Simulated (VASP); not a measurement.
# NaNiO2 (R-3m) in VASP: further runs

Runs on NaNiO2. Level: PBEsol. Tasks: single point.

Program: VASP 6.6.1. These are calculated values, not measurements. Logs are shortened: lines on timing, memory, paths and dates and some standing lists are left out, and cuts for length are marked.

## (1) The cell of the first run

It takes space group R-3m (No. 166, trigonal). Conventional cell: a = 2.945 Å, b = 2.945 Å, c = 15.519 Å, α = 90.00°, β = 90.00°, γ = 120.00°. Ni (site symmetry -3m) has 6 O at 1.97 Å within 2.6 Å. Na (site symmetry -3m) has 6 O at 2.33 Å and 6 Na at 2.95 Å and 6 Ni at 3.10 Å within 3.1 Å. Within 2.6 Å of O (site symmetry 3m) lie 3 Ni at 1.97 Å and 3 Na at 2.33 Å.

## (2) Single point, PBEsol, collinear spin, ferromagnetic start

INCAR

```
PREC = Accurate
ENCUT = 520
EDIFF = 1E-7
ISMEAR = -1
SIGMA = 0.05
LREAL = False
LASPH = True
NELM = 150
ALGO = Normal
ISIF = 2
LWAVE = False
LCHARG = False
ISPIN = 2
MAGMOM = 1 0 0 0
LORBIT = 11
LMAXMIX = 4
GGA = PS
NBANDS = 26
```

KPOINTS

```
regular mesh
0
Gamma
  10 10 10
```

POSCAR

```
NaNiO2
1.0
    1.4725919176      0.8502013400      5.1728483878
   -1.4725919176      0.8502013400      5.1728483878
    0.0000000000     -1.7004026800      5.1728483878
Ni Na O
1 1 2
Direct
    0.0000000000      0.0000000000      0.0000000000
    0.5000000000      0.5000000000      0.5000000000
    0.7310343300      0.7310343300      0.7310343300
    0.2689656700      0.2689656700      0.2689656700
```

Potentials or basis: VASP PAW PBE potentials, release 64 (Ni, Na_pv, O).

On the command line:

```console
cat potpaw_PBE.64/Ni/POTCAR potpaw_PBE.64/Na_pv/POTCAR potpaw_PBE.64/O/POTCAR > POTCAR
mpirun -np 1 vasp_std > vasp.out
```

OUTCAR:

```text
PREC = Accurate
   ENCUT = 520
   EDIFF = 1E-7
   ISMEAR = -1
   LREAL = False
   LASPH = True
   NELM = 150
   ISIF = 2
   ISPIN = 2
   LORBIT = 11
   GGA = PS

 ion  position               nearest neighbor table
   1  0.000  0.000  0.000-   3 1.97   4 1.97   3 1.97   3 1.97   4 1.97   4 1.97
   2  0.500  0.500  0.500-   4 2.33   3 2.33   4 2.33   4 2.33   3 2.33   3 2.33
   3  0.731  0.731  0.731-   1 1.97   1 1.97   1 1.97   2 2.33   2 2.33   2 2.33
   4  0.269  0.269  0.269-   1 1.97   1 1.97   1 1.97   2 2.33   2 2.33   2 2.33

  LATTYP: Found a trigonal (rhomboedric) cell.
 ALAT       =     5.4451565375
 COS(alpha) =     0.8537236611

  Lattice vectors:

 A1 = (   1.4725919176,   0.8502013400,   5.1728483878)
 A2 = (  -1.4725919176,   0.8502013400,   5.1728483878)
 A3 = (   0.0000000000,  -1.7004026800,   5.1728483878)

Analysis of symmetry for initial positions (statically):
=====================================================================
 Subroutine PRICEL returns:
 Original cell was already a primitive cell.

 Routine SETGRP: Setting up the symmetry group for a
 trigonal (rhombohedral) supercell.

 Subroutine GETGRP returns: Found 12 space group operations
 (whereof 12 operations were pure point group operations)
 out of a pool of 12 trial point group operations.

The static configuration has the point symmetry D_3d.

Analysis of symmetry for dynamics (positions and initial velocities):
=====================================================================
 Subroutine PRICEL returns:
 Original cell was already a primitive cell.

 Routine SETGRP: Setting up the symmetry group for a
 trigonal (rhombohedral) supercell.

 Subroutine GETGRP returns: Found 12 space group operations
 (whereof 12 operations were pure point group operations)
 out of a pool of 12 trial point group operations.

The dynamic configuration has the point symmetry D_3d.

Analysis of structural, dynamic, and magnetic symmetry:
=====================================================================
 Subroutine PRICEL returns:
 Original cell was already a primitive cell.

 Routine SETGRP: Setting up the symmetry group for a
 trigonal (rhombohedral) supercell.

 Subroutine GETGRP returns: Found 12 space group operations
 (whereof 12 operations were pure point group operations)
 out of a pool of 12 trial point group operations.

The overall configuration has the point symmetry D_3d.

 Subroutine INISYM returns: Found 12 space group operations
 (whereof 12 operations are pure point group operations),
 and found     1 'primitive' translations

----------------------------------------------------------------------------------------

                                     Primitive cell

  volume of cell :      38.8584

  direct lattice vectors                    reciprocal lattice vectors
     1.472591918  0.850201340  5.172848388     0.339537379  0.196031997  0.064439030
    -1.472591918  0.850201340  5.172848388    -0.339537379  0.196031997  0.064439030
     0.000000000 -1.700402680  5.172848388     0.000000000 -0.392063994  0.064439030

  length of vectors
     5.445156537  5.445156537  5.445156537     0.397324256  0.397324256  0.397324256

  position of ions in fractional coordinates (direct lattice)
     0.000000000  0.000000000  0.000000000
     0.500000000  0.500000000  0.500000000
     0.731034330  0.731034330  0.731034330
     0.268965670  0.268965670  0.268965670

  ion indices of the primitive-cell ions
   primitive index   ion index
                 1           1
                 2           2
                 3           3
                 4           4

----------------------------------------------------------------------------------------

 KPOINTS: regular mesh

Automatic generation of k-mesh.
 Grid dimensions read from file:
 generate k-points for:   10   10   10

 Generating k-lattice:

  Cartesian coordinates                     Fractional coordinates (reciprocal lattice)
     0.033953738  0.019603200  0.006443903     0.100000000  0.000000000 -0.000000000
    -0.033953738  0.019603200  0.006443903     0.000000000  0.100000000 -0.000000000
     0.000000000 -0.039206399  0.006443903    -0.000000000 -0.000000000  0.100000000

  Length of vectors
     0.039732426  0.039732426  0.039732426

  Shift w.r.t. Gamma in fractional coordinates (k-lattice)
     0.000000000  0.000000000  0.000000000

 Subroutine IBZKPT returns following result:
 ===========================================

 Found    116 irreducible k-points:

 Following reciprocal coordinates:
            Coordinates               Weight
  0.000000  0.000000  0.000000      1.000000
  0.100000  0.000000  0.000000      6.000000
  0.200000  0.000000  0.000000      6.000000
  0.300000  0.000000 -0.000000      6.000000
  0.400000  0.000000  0.000000      6.000000
  0.500000  0.000000 -0.000000      3.000000
[... 16 lines left out ...]
  0.300000  0.300000  0.000000      6.000000
[... 28 lines left out ...]
   POTIM  = 0.5000    time-step for ionic-motion
   TEBEG  =    0.0;   TEEND  =   0.0 temperature during run
   PSTRESS=    0.0 pullay stress
   NELECT =      29.0000    total number of electrons
   NUPDOWN=      -1.0000    fix difference up-down
   EMIN   =  10.00;   EMAX   =-10.00  energy-range for DOS
   EFERMI =   0.00;   METHOD = LEGACY
   ISMEAR =    -1;   SIGMA  =   0.05  broadening in eV -4-tet -1-fermi 0-gaus
   EFERMI_NEDOS =   21; number of points for ismear=-14 and -15
   IALGO  =     38    algorithm
   IMIX   =      4    mixing-type and parameters
     AMIX     =   0.40;   BMIX     =  1.00
     AMIX_MAG =   1.60;   BMIX_MAG =  1.00
  volume/ion in A,a.u.               =       9.71        65.56
  Fermi-wavevector in a.u.,A,eV,Ry     =   1.484952  2.806152 30.001970  2.205083
  Thomas-Fermi vector in A             =   2.598425
   LORBIT       =     11    0 simple, 1 ext, 2 COOP (PROOUT), +10 PAW based schemes
   GGA     = PS    functional components
   LHFCALC =     F    Hartree Fock is set to
   AEXX    =    0.0000 exact exchange contribution
   IVDW    =     0    specifies the selected vdW correction
   LEPSILON=     F    determine dielectric tensor
   LRPA    =     F    only Hartree local field effects (RPA)
 spin polarized calculation
  energy-cutoff  :      520.00
  volume of cell :       38.86
 maximum number of plane-waves:      1070
   NGX = 21   NGY = 21   NGZ = 21

 number of electron      29.0000008 magnetization       1.0000056

 Free energy of the ion-electron system (eV)
  ---------------------------------------------------
  ext. energy  EPLUGINS =         0.00000000
  ---------------------------------------------------
  free energy    TOTEN  =       -22.55260794 eV

  energy without entropy =      -22.53210089  energy(sigma->0) =      -22.54235441

 E-fermi :   5.1227     XC(G=0): -11.6094

 val. band max:        5.1196166839   @ k =  -0.4000   0.2000   0.0000
 cond. band min:       5.1262984340   @ k =  -0.2000  -0.4000   0.1000
 fundamental gap:      0.0066817501
 Fermi energy:         5.1226501082

 spin component 1

 k-point     1 :       0.0000    0.0000    0.0000
  band No.  band energies     occupation
      1     -17.6818      1.00000
      2     -17.4869      1.00000
      3     -17.4869      1.00000
      4     -14.5116      1.00000
      5     -12.6973      1.00000
      6      -1.4916      1.00000
[... 18 lines left out ...]
     25      23.6300      0.00000
     26      27.1989      0.00000
[... 644 lines left out ...]
      4     -13.3803      1.00000
      5     -12.8180      1.00000
      6      -1.2691      1.00000
[... 18 lines left out ...]
     25      24.0705      0.00000
     26      24.4190      0.00000

 [... further k-points ...]

 spin component 2

 k-point     1 :       0.0000    0.0000    0.0000
  band No.  band energies     occupation
      1     -17.6674      1.00000
      2     -17.4787      1.00000
      3     -17.4787      1.00000
      4     -14.3337      1.00000
      5     -12.5148      1.00000
      6      -1.2739      1.00000
[... 18 lines left out ...]
     25      23.7851      0.00000
     26      27.3233      0.00000
[... 644 lines left out ...]
      4     -13.1915      1.00000
      5     -12.6145      1.00000
      6      -1.0945      1.00000
[... 18 lines left out ...]
     25      24.1853      0.00000
     26      24.5616      0.00000

 [... further k-points ...]
[... 5 lines left out ...]
  --------------------------------------------------------------------------------------
  -------------------------------------------------------------------------------------
  Total       -0.1459662     -0.1459662     -0.3229693      0.0000000      0.0000000      0.0000000
  in kB       -6.0183525     -6.0183525    -13.3163932      0.0000000      0.0000000      0.0000000
  external PRESSURE =      -8.4510327 kB  Pullay stress =       0.0000000 kB

 VOLUME and BASIS-vectors are now :
 -----------------------------------------------------------------------------
  energy-cutoff  :      520.00
  volume of cell :       38.86
      direct lattice vectors                 reciprocal lattice vectors
     1.472591918  0.850201340  5.172848388     0.339537379  0.196031997  0.064439030
    -1.472591918  0.850201340  5.172848388    -0.339537379  0.196031997  0.064439030
     0.000000000 -1.700402680  5.172848388     0.000000000 -0.392063994  0.064439030

 POSITION                                       TOTAL-FORCE (eV/Angst)
 -----------------------------------------------------------------------------------
      0.00000      0.00000      0.00000        -0.000000     -0.000000      0.000000
      0.00000      0.00000      7.75927         0.000000      0.000000      0.000000
      0.00000      0.00000     11.34459        -0.000000     -0.000000     -0.299642
      0.00000      0.00000      4.17396        -0.000000     -0.000000      0.299642
 -----------------------------------------------------------------------------------
    total drift:                                0.000000     -0.000000      0.000000

  FREE ENERGIE OF THE ION-ELECTRON SYSTEM (eV)
  ---------------------------------------------------
  free  energy   TOTEN  =       -22.5526079435 eV

  energy  without entropy=      -22.5321008857  energy(sigma->0) =      -22.54235441

 total charge

# of ion       s       p       d       tot
------------------------------------------
    1        0.427   0.605   8.205   9.236
    2        0.073   6.013   0.000   6.086
    3        1.563   3.387   0.000   4.950
    4        1.563   3.387   0.000   4.950
--------------------------------------------------
tot          3.625  13.392   8.205  25.222

 magnetization (x)

# of ion       s       p       d       tot
------------------------------------------
    1       -0.002  -0.001   0.733   0.729
    2        0.005   0.004   0.000   0.010
    3        0.013   0.086   0.000   0.099
    4        0.013   0.086   0.000   0.099
--------------------------------------------------
tot          0.028   0.176   0.733   0.937
```

Run time: 9.9 min. Hardware: 1 thread of Intel Xeon 6975P-C, shared host; peak memory 0.41 GiB.

What came out:

- Free energy: -22.5526 eV
- Pressure: -0.8 GPa
- Largest force: 0.300 eV/Å
- Band gap on the k mesh: zero (filled and empty bands overlap)
- Net moment: 1.00 μB per cell
- Site moments: Ni +0.73; Na +0.01; O +0.10 μB
- Valence electrons inside the program's atomic spheres: Ni 9.24; Na 6.09; O 4.95

Forces on the atoms (eV/Å):
```
Ni   0.000  0.000  0.000
Na   0.000  0.000  0.000
O    0.000  0.000 -0.300
O    0.000  0.000  0.300
```

Caveat: the PAW data sets were made with another functional, which shifts forces and pressure a little; a cell with one magnetic atom can't hold antiferromagnetic order, which such compounds often take; semilocal functionals often make such compounds metallic where correlation or magnetic order opens a gap, which also shifts bond lengths.

## (3) Single point, PBEsol, collinear spin, ferromagnetic start (volume scaled by 1.02)

INCAR

```
ALGO = Normal
EDIFF = 1E-6
ENCUT = 520
GGA = PS
ISIF = 2
ISMEAR = -1
ISPIN = 2
LASPH = T
LCHARG = F
LMAXMIX = 4
LORBIT = 11
LREAL = F
LWAVE = F
MAGMOM = 1 0 0 0
NBANDS = 26
NELM = 150
PREC = Accurate
SIGMA = 0.05
```

KPOINTS

```
k-points
0
Gamma
  10 10 10
```

POSCAR

```
NaNiO2
1.0
    1.4823444662      0.8558319765      5.2071066603
   -1.4823444662      0.8558319765      5.2071066603
    0.0000000000     -1.7116639531      5.2071066603
Ni Na O
1 1 2
Direct
    0.0000000000      0.0000000000      0.0000000000
    0.5000000000      0.5000000000      0.5000000000
    0.7310343300      0.7310343300      0.7310343300
    0.2689656700      0.2689656700      0.2689656700
```

Potentials or basis: VASP PAW PBE potentials, release 64 (Ni, Na_pv, O).

On the command line:

```console
cat potpaw_PBE.64/Ni/POTCAR potpaw_PBE.64/Na_pv/POTCAR potpaw_PBE.64/O/POTCAR > POTCAR
mpirun -np 1 vasp_std > vasp.out
```

It took 12 min on 1 thread of Intel Xeon 6975P-C, shared host; peak memory 0.44 GiB.

The run converged. Its results:

```
Free energy                                           : -22.5420 eV
Pressure                                              : -3.9 GPa
Largest force                                         : 0.429 eV/Å
Band gap on the k mesh                                : zero (filled and empty bands overlap)
Net moment                                            : 1.00 μB per cell
Site moments                                          : Ni +0.73; Na +0.01; O +0.10 μB
Valence electrons inside the program's atomic spheres : Ni 9.19; Na 6.08; O 4.94
```

Forces on the atoms (eV/Å):
```
Ni   0.000  0.000  0.000
Na   0.000  0.000  0.000
O    0.000  0.000 -0.429
O    0.000  0.000  0.429
```

Stress tensor (GPa, compression positive):
```
-3.79  0.00  0.00
 0.00 -3.79  0.00
 0.00  0.00 -4.03
```

Levels at points of the mesh, in eV from the Fermi level:
Spin up:
| k point | band 11 | band 12 | band 13 | band 14 | band 15 | band 16 | band 17 | band 18 | band 19 | band 20 |
| --- | --- | --- | --- | --- | --- | --- | --- | --- | --- | --- |
| (0.00, 0.00, 0.00) | -2.24 | -2.10 | -2.10 | -1.45 | 0.55 | 0.55 | 3.37 | 7.35 | 9.40 | 15.99 |
| (0.50, 0.00, 0.00) | -3.37 | -2.28 | -2.01 | -1.63 | -0.12 | 0.46 | 8.32 | 8.73 | 9.77 | 10.76 |
| (0.50, 0.50, 0.00) | -3.06 | -2.35 | -2.01 | -1.66 | 0.05 | 0.47 | 7.01 | 8.92 | 9.62 | 11.78 |
| (0.50, 0.50, 0.50) | -2.38 | -2.16 | -2.16 | -1.32 | 0.60 | 0.60 | 5.34 | 5.96 | 9.06 | 15.48 |
Spin down:
```tsv
k point	band 10	band 11	band 12	band 13	band 14	band 15	band 16	band 17	band 18	band 19
(0.00, 0.00, 0.00)	-1.96	-1.95	-1.84	-1.84	-0.96	1.37	1.37	3.49	7.44	9.64
(0.50, 0.00, 0.00)	-3.34	-3.15	-1.64	-1.43	-1.16	0.84	1.26	8.47	8.85	9.87
(0.50, 0.50, 0.00)	-3.34	-2.84	-1.73	-1.43	-1.18	1.00	1.28	7.11	9.04	9.78
(0.50, 0.50, 0.50)	-2.02	-2.02	-1.84	-1.84	-0.85	1.41	1.41	5.49	6.16	9.15
```

Caveat: the PAW data sets were made with another functional, which shifts forces and pressure a little; a cell with one magnetic atom can't hold antiferromagnetic order, which such compounds often take; semilocal functionals often make such compounds metallic where correlation or magnetic order opens a gap, which also shifts bond lengths.

## (4) Single point, PBEsol, collinear spin, ferromagnetic start (volume scaled by 1.04)

INCAR

```
SYSTEM = NaNiO2
PREC = Accurate
ENCUT = 520
EDIFF = 1E-6
ISMEAR = -1
SIGMA = 0.05
LREAL = .FALSE.
LASPH = .TRUE.
NELM = 150
ALGO = Normal
ISIF = 2
LWAVE = .FALSE.
LCHARG = .FALSE.
ISPIN = 2
MAGMOM = 1 0 0 0
LORBIT = 11
LMAXMIX = 4
GGA = PS
NBANDS = 26
```

KPOINTS

```
Automatic mesh
0
G
  10 10 10
  0 0 0
```

POSCAR

```
NaNiO2
1.0
    1.4919703493      0.8613894828      5.2409199886
   -1.4919703493      0.8613894828      5.2409199886
    0.0000000000     -1.7227789655      5.2409199886
Ni Na O
1 1 2
Direct
    0.0000000000      0.0000000000      0.0000000000
    0.5000000000      0.5000000000      0.5000000000
    0.7310343300      0.7310343300      0.7310343300
    0.2689656700      0.2689656700      0.2689656700
```

On the command line:

```console
cat potpaw_PBE.64/Ni/POTCAR potpaw_PBE.64/Na_pv/POTCAR potpaw_PBE.64/O/POTCAR > POTCAR
mpirun -np 1 vasp_std > vasp.out
```

It took 11 min on 1 thread of Intel Xeon 6975P-C, shared host; peak memory 0.44 GiB.

Results (log left out):

* Free energy: -22.5175 eV
* Pressure: -6.6 GPa
* Largest force: 0.547 eV/Å
* Band gap on the k mesh: zero (filled and empty bands overlap)
* Net moment: 1.00 μB per cell
* Site moments: Ni +0.74; Na +0.01; O +0.10 μB
* Valence electrons inside the program's atomic spheres: Ni 9.15; Na 6.08; O 4.93

Forces in eV/Å, atoms in the order of the input:
```
Ni   0.000  0.000  0.000
Na   0.000  0.000  0.000
O    0.000  0.000 -0.547
O    0.000  0.000  0.547
```

Stress tensor (GPa, compression positive):
```
-6.63  0.00  0.00
 0.00 -6.63  0.00
 0.00  0.00 -6.44
```

Levels at points of the mesh, in eV from the Fermi level:
Spin up:
```tsv
k point	band 11	band 12	band 13	band 14	band 15	band 16	band 17	band 18	band 19	band 20
(0.00, 0.00, 0.00)	-2.17	-2.03	-2.03	-1.41	0.54	0.54	3.29	7.30	9.28	15.86
(0.50, 0.00, 0.00)	-3.27	-2.22	-1.96	-1.59	-0.12	0.45	8.24	8.71	9.67	10.63
(0.50, 0.50, 0.00)	-2.96	-2.29	-1.96	-1.61	0.04	0.47	6.97	8.85	9.51	11.67
(0.50, 0.50, 0.50)	-2.32	-2.09	-2.09	-1.29	0.59	0.59	5.27	5.84	9.05	15.32
```
Spin down:
| k point | band 11 | band 12 | band 13 | band 14 | band 15 | band 16 | band 17 | band 18 |
| --- | --- | --- | --- | --- | --- | --- | --- | --- |
| (0.00, 0.00, 0.00) | -1.87 | -1.77 | -1.77 | -0.92 | 1.36 | 1.36 | 3.41 | 7.38 |
| (0.50, 0.00, 0.00) | -3.05 | -1.58 | -1.37 | -1.11 | 0.83 | 1.26 | 8.39 | 8.83 |
| (0.50, 0.50, 0.00) | -2.75 | -1.67 | -1.37 | -1.13 | 0.99 | 1.27 | 7.07 | 8.98 |
| (0.50, 0.50, 0.50) | -1.95 | -1.77 | -1.77 | -0.82 | 1.40 | 1.40 | 5.41 | 6.04 |

Caveat: the PAW data sets were made with another functional, which shifts forces and pressure a little; a cell with one magnetic atom can't hold antiferromagnetic order, which such compounds often take; semilocal functionals often make such compounds metallic where correlation or magnetic order opens a gap, which also shifts bond lengths.

## (5) Overview

| cell | gap on the mesh (eV) | pressure (GPa) | moment (μB) | largest force (eV/Å) |
| --- | --- | --- | --- | --- |
| a = 5.445 Å, angles 31.4°, 4 atoms | none | -0.8 | 1.00 | 0.30 |
| a = 5.481 Å, angles 31.4°, 4 atoms | none | -3.9 | 1.00 | 0.43 |
| a = 5.517 Å, angles 31.4°, 4 atoms | none | -6.6 | 1.00 | 0.55 |

Alike in all rows: task single point; level PBEsol; potentials or basis VASP PAW PBE potentials, release 64 (Ni, Na_pv, O); spin collinear, ferromagnetic start; k mesh 10 × 10 × 10; cutoff (eV) 520; smearing fermi-dirac 0.05 eV.

Caveats: the PAW data sets were made with another functional, which shifts forces and pressure a little; a cell with one magnetic atom can't hold antiferromagnetic order, which such compounds often take; semilocal functionals often make such compounds metallic where correlation or magnetic order opens a gap, which also shifts bond lengths.

Total energies depend on the potentials used, so only differences within one code and one set of settings carry meaning.
